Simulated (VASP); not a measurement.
# K2Pt (I4mm) in VASP: further runs, part 3 of 3

VASP 6.6.1. Earlier steps stand in the parts before.

## (4) Single point, PBEsol (all Pt atoms moved +0.050 Å, as atom 3 along Cartesian [1 0 0])

The input, INCAR:

```
  PREC = Accurate
  ENCUT = 520
  EDIFF = 1E-6
  ISMEAR = 0
  SIGMA = 0.05
  LREAL = False
  LASPH = True
  NELM = 60
  ALGO = Normal
  ISIF = 2
  LWAVE = False
  LCHARG = False
  GGA = PS
  NBANDS = 21
```

The input, KPOINTS:

```
Automatic mesh
0
Gamma
  6 6 6
```

The input, POSCAR:

```
K2Pt
1.0
    0.0000000000      3.7814631400      3.7814631400
    3.7814631400      0.0000000000      3.7814631400
    3.7814631400      3.7814631400      0.0000000000
K Pt
2 1
Direct
    0.7500000000      0.7500000000      0.7500000000
    0.2500000000      0.2500000000      0.2500000000
   -0.0066111976      0.0066111976      0.0066111976
```

Potentials or basis: VASP PAW PBE potentials, release 64 (K_sv, Pt).

Launch:

```
cat potpaw_PBE.64/K_sv/POTCAR potpaw_PBE.64/Pt/POTCAR > POTCAR
mpirun -np 1 vasp_std > vasp.out
```

OUTCAR:

```text
PREC = Accurate
   ENCUT = 520
   EDIFF = 1E-6
   ISMEAR = 0
   LREAL = False
   LASPH = True
   NELM = 60
   ISIF = 2
   GGA = PS

 ion  position               nearest neighbor table
   1  0.750  0.750  0.750-   3 3.25   3 3.25   3 3.30   3 3.30   2 3.78   2 3.78   2 3.78   2 3.78
                             2 3.78   2 3.78
   2  0.250  0.250  0.250-   3 3.25   3 3.25   3 3.30   3 3.30   1 3.78   1 3.78   1 3.78   1 3.78
                             1 3.78   1 3.78
   3  0.993  0.007  0.007-   2 3.25   1 3.25   1 3.25   2 3.25   1 3.30   2 3.30   2 3.30   1 3.30

  LATTYP: Found a face centered cubic cell.
 ALAT       =     7.5629262800
[... 765 lines left out ...]
     21       7.1299      0.00000

 [... further k-points ...]
[... 5 lines left out ...]
  --------------------------------------------------------------------------------------
  -------------------------------------------------------------------------------------
  Total       -0.3443339     -0.3374956     -0.3374956      0.0000000      0.0000000      0.0000000
  in kB       -5.1012994     -4.9999899     -4.9999899      0.0000000      0.0000000      0.0000000
  external PRESSURE =      -5.0337598 kB  Pullay stress =       0.0000000 kB

 VOLUME and BASIS-vectors are now :
 -----------------------------------------------------------------------------
  energy-cutoff  :      520.00
  volume of cell :      108.15
      direct lattice vectors                 reciprocal lattice vectors
     0.000000000  3.781463140  3.781463140    -0.132223952  0.132223952  0.132223952
     3.781463140  0.000000000  3.781463140     0.132223952 -0.132223952  0.132223952
     3.781463140  3.781463140  0.000000000     0.132223952  0.132223952 -0.132223952

 POSITION                                       TOTAL-FORCE (eV/Angst)
 -----------------------------------------------------------------------------------
      5.67219      5.67219      5.67219         0.039737      0.000000      0.000000
      1.89073      1.89073      1.89073         0.039737      0.000000      0.000000
      0.05000      3.78146      3.78146        -0.079473      0.000000      0.000000
 -----------------------------------------------------------------------------------
    total drift:                                0.000023      0.000000      0.000000

  FREE ENERGIE OF THE ION-ELECTRON SYSTEM (eV)
  ---------------------------------------------------
  free  energy   TOTEN  =        -8.7688983048 eV

  energy  without entropy=       -8.7688983048  energy(sigma->0) =       -8.76889830
```

OSZICAR:

```text
N       E                     dE             d eps       ncg     rms          rms(c)
DAV:   1     0.187414299996E+03    0.18741E+03   -0.12735E+04  1260   0.117E+03
DAV:   2     0.294318003899E+01   -0.18447E+03   -0.17523E+03  1480   0.319E+02
DAV:   3    -0.890309223289E+01   -0.11846E+02   -0.11768E+02  2087   0.642E+01
DAV:   4    -0.938283766296E+01   -0.47975E+00   -0.47914E+00  1829   0.107E+01
DAV:   5    -0.940056257518E+01   -0.17725E-01   -0.17724E-01  1845   0.138E+00    0.544E+00
DAV:   6    -0.885655397821E+01    0.54401E+00   -0.21495E+00  1415   0.580E+00    0.531E+00
DAV:   7    -0.879405890722E+01    0.62495E-01   -0.23686E-01  2151   0.235E+00    0.307E+00
DAV:   8    -0.876437654218E+01    0.29682E-01   -0.88469E-02  1428   0.168E+00    0.450E-01
DAV:   9    -0.876728638553E+01   -0.29098E-02   -0.84141E-03  1839   0.419E-01    0.190E-01
DAV:  10    -0.876829703988E+01   -0.10107E-02   -0.84943E-04  1360   0.154E-01    0.766E-02
DAV:  11    -0.876886549071E+01   -0.56845E-03   -0.81579E-04  1477   0.120E-01    0.231E-02
DAV:  12    -0.876889286942E+01   -0.27379E-04   -0.84030E-05  1759   0.365E-02    0.121E-02
DAV:  13    -0.876889891811E+01   -0.60487E-05   -0.30385E-05  1278   0.230E-02    0.602E-03
DAV:  14    -0.876889830476E+01    0.61335E-06   -0.30939E-06  1452   0.717E-03
   1 F= -.87688983E+01 E0= -.87688983E+01  d E =-.186031E-11
```

stdout:

```text
POSCAR found type information on POSCAR K Pt
 POSCAR found :  2 types and       3 ions
 scaLAPACK will be used
 -----------------------------------------------------------------------------
|                                                                             |
|                                                                             |
|     You enforced a specific xc type in the INCAR file but a different       |
|     I HOPE YOU KNOW WHAT YOU ARE DOING!                                     |
|                                                                             |
 -----------------------------------------------------------------------------

 LDA part: xc-table for (Slater+PW92), standard interpolation
 POSCAR, INCAR and KPOINTS ok, starting setup
 FFT: planning ... GRIDC
 FFT: planning ... GRID_SOFT
 FFT: planning ... GRID
 WAVECAR not read
 entering main loop
```

It took 2.3 min on 1 thread of AMD EPYC 7R13, shared host; peak memory 0.24 GiB.

What came out:

| Item | Value |
| --- | --- |
| Free energy | -8.7689 eV |
| Pressure | -0.5 GPa |
| Largest force | 0.079 eV/Å |
| Band gap on the k mesh | 1.33 eV, indirect (least direct gap 1.40 eV) |

Forces on the atoms (eV/Å):
```
K    0.040  0.000  0.000
K    0.040  0.000  0.000
Pt  -0.079  0.000  0.000
```

Caveat: the PAW data sets were made with another functional, which shifts forces and pressure a little; spin-orbit coupling is left out, which moves the levels of the heavy elements.

## (5) Single point, PBEsol (all Pt atoms moved +0.075 Å, as atom 3 along Cartesian [1 0 0])

The input, INCAR:

```
ALGO = Normal
EDIFF = 1E-7
ENCUT = 520
GGA = PS
ISIF = 2
ISMEAR = 0
LASPH = True
LCHARG = False
LREAL = False
LWAVE = False
NBANDS = 21
NELM = 80
PREC = Accurate
SIGMA = 0.05
```

The input, KPOINTS:

```
k-points
0
Gamma
  6 6 6
```

POSCAR: that of step 4 with these lines changed.

```diff
@@ -10,2 +10,2 @@
     0.2500000000      0.2500000000      0.2500000000
-   -0.0066111976      0.0066111976      0.0066111976
+   -0.0099167964      0.0099167964      0.0099167964
```

Launch:

```
cat potpaw_PBE.64/K_sv/POTCAR potpaw_PBE.64/Pt/POTCAR > POTCAR
mpirun -np 1 vasp_std > vasp.out
```

It took 2.4 min on 1 thread of AMD EPYC 7R13, shared host; peak memory 0.24 GiB.

It converged, with:

```yaml
Free_energy: -8.7664 eV
Pressure: -0.5 GPa
Largest_force: 0.119 eV/Å
Band_gap_on_the_k_mesh: 1.34 eV, indirect (least direct gap 1.40 eV)
```

Forces in eV/Å, atoms in the order of the input:
```
K    0.060  0.000  0.000
K    0.060  0.000  0.000
Pt  -0.119  0.000  0.000
```

Levels at points of the mesh, in eV from the valence-band top:
| k point | band 12 | band 13 | band 14 | band 15 | band 16 | band 17 |
| --- | --- | --- | --- | --- | --- | --- |
| (0.00, 0.00, 0.00) | -0.06 | -0.06 | -0.06 | 3.50 | 3.51 | 3.51 |
| (0.50, 0.00, 0.00) | -0.14 | -0.07 | -0.07 | 1.34 | 4.15 | 4.15 |
| (0.50, 0.50, 0.00) | -0.06 | -0.05 | 0.00 | 1.57 | 3.74 | 4.15 |
| (0.00, 0.50, 0.50) | -0.05 | -0.05 | 0.00 | 1.57 | 3.74 | 4.15 |

Caveat: the PAW data sets were made with another functional, which shifts forces and pressure a little; spin-orbit coupling is left out, which moves the levels of the heavy elements.

## (6) Overview

| cell | gap on the mesh (eV) | pressure (GPa) | largest force (eV/Å) |
| --- | --- | --- | --- |
| all Pt atoms moved -0.200 Å, as atom 3 along Cartesian [1 0 0] | 1.35 | -0.4 | 0.32 |
| all Pt atoms moved +0.150 Å, as atom 3 along Cartesian [1 0 0] | 1.34 | -0.4 | 0.24 |
| all Pt atoms moved +0.050 Å, as atom 3 along Cartesian [1 0 0] | 1.33 | -0.5 | 0.08 |
| all Pt atoms moved +0.075 Å, as atom 3 along Cartesian [1 0 0] | 1.34 | -0.5 | 0.12 |

Alike in all rows: task single point; level PBEsol; potentials or basis VASP PAW PBE potentials, release 64 (K_sv, Pt); no spin polarisation; k mesh 6 × 6 × 6; cutoff (eV) 520; smearing gaussian 0.05 eV.

Caveats: the PAW data sets were made with another functional, which shifts forces and pressure a little; spin-orbit coupling is left out, which moves the levels of the heavy elements.

Absolute energies hang on the potentials; compare differences alone.
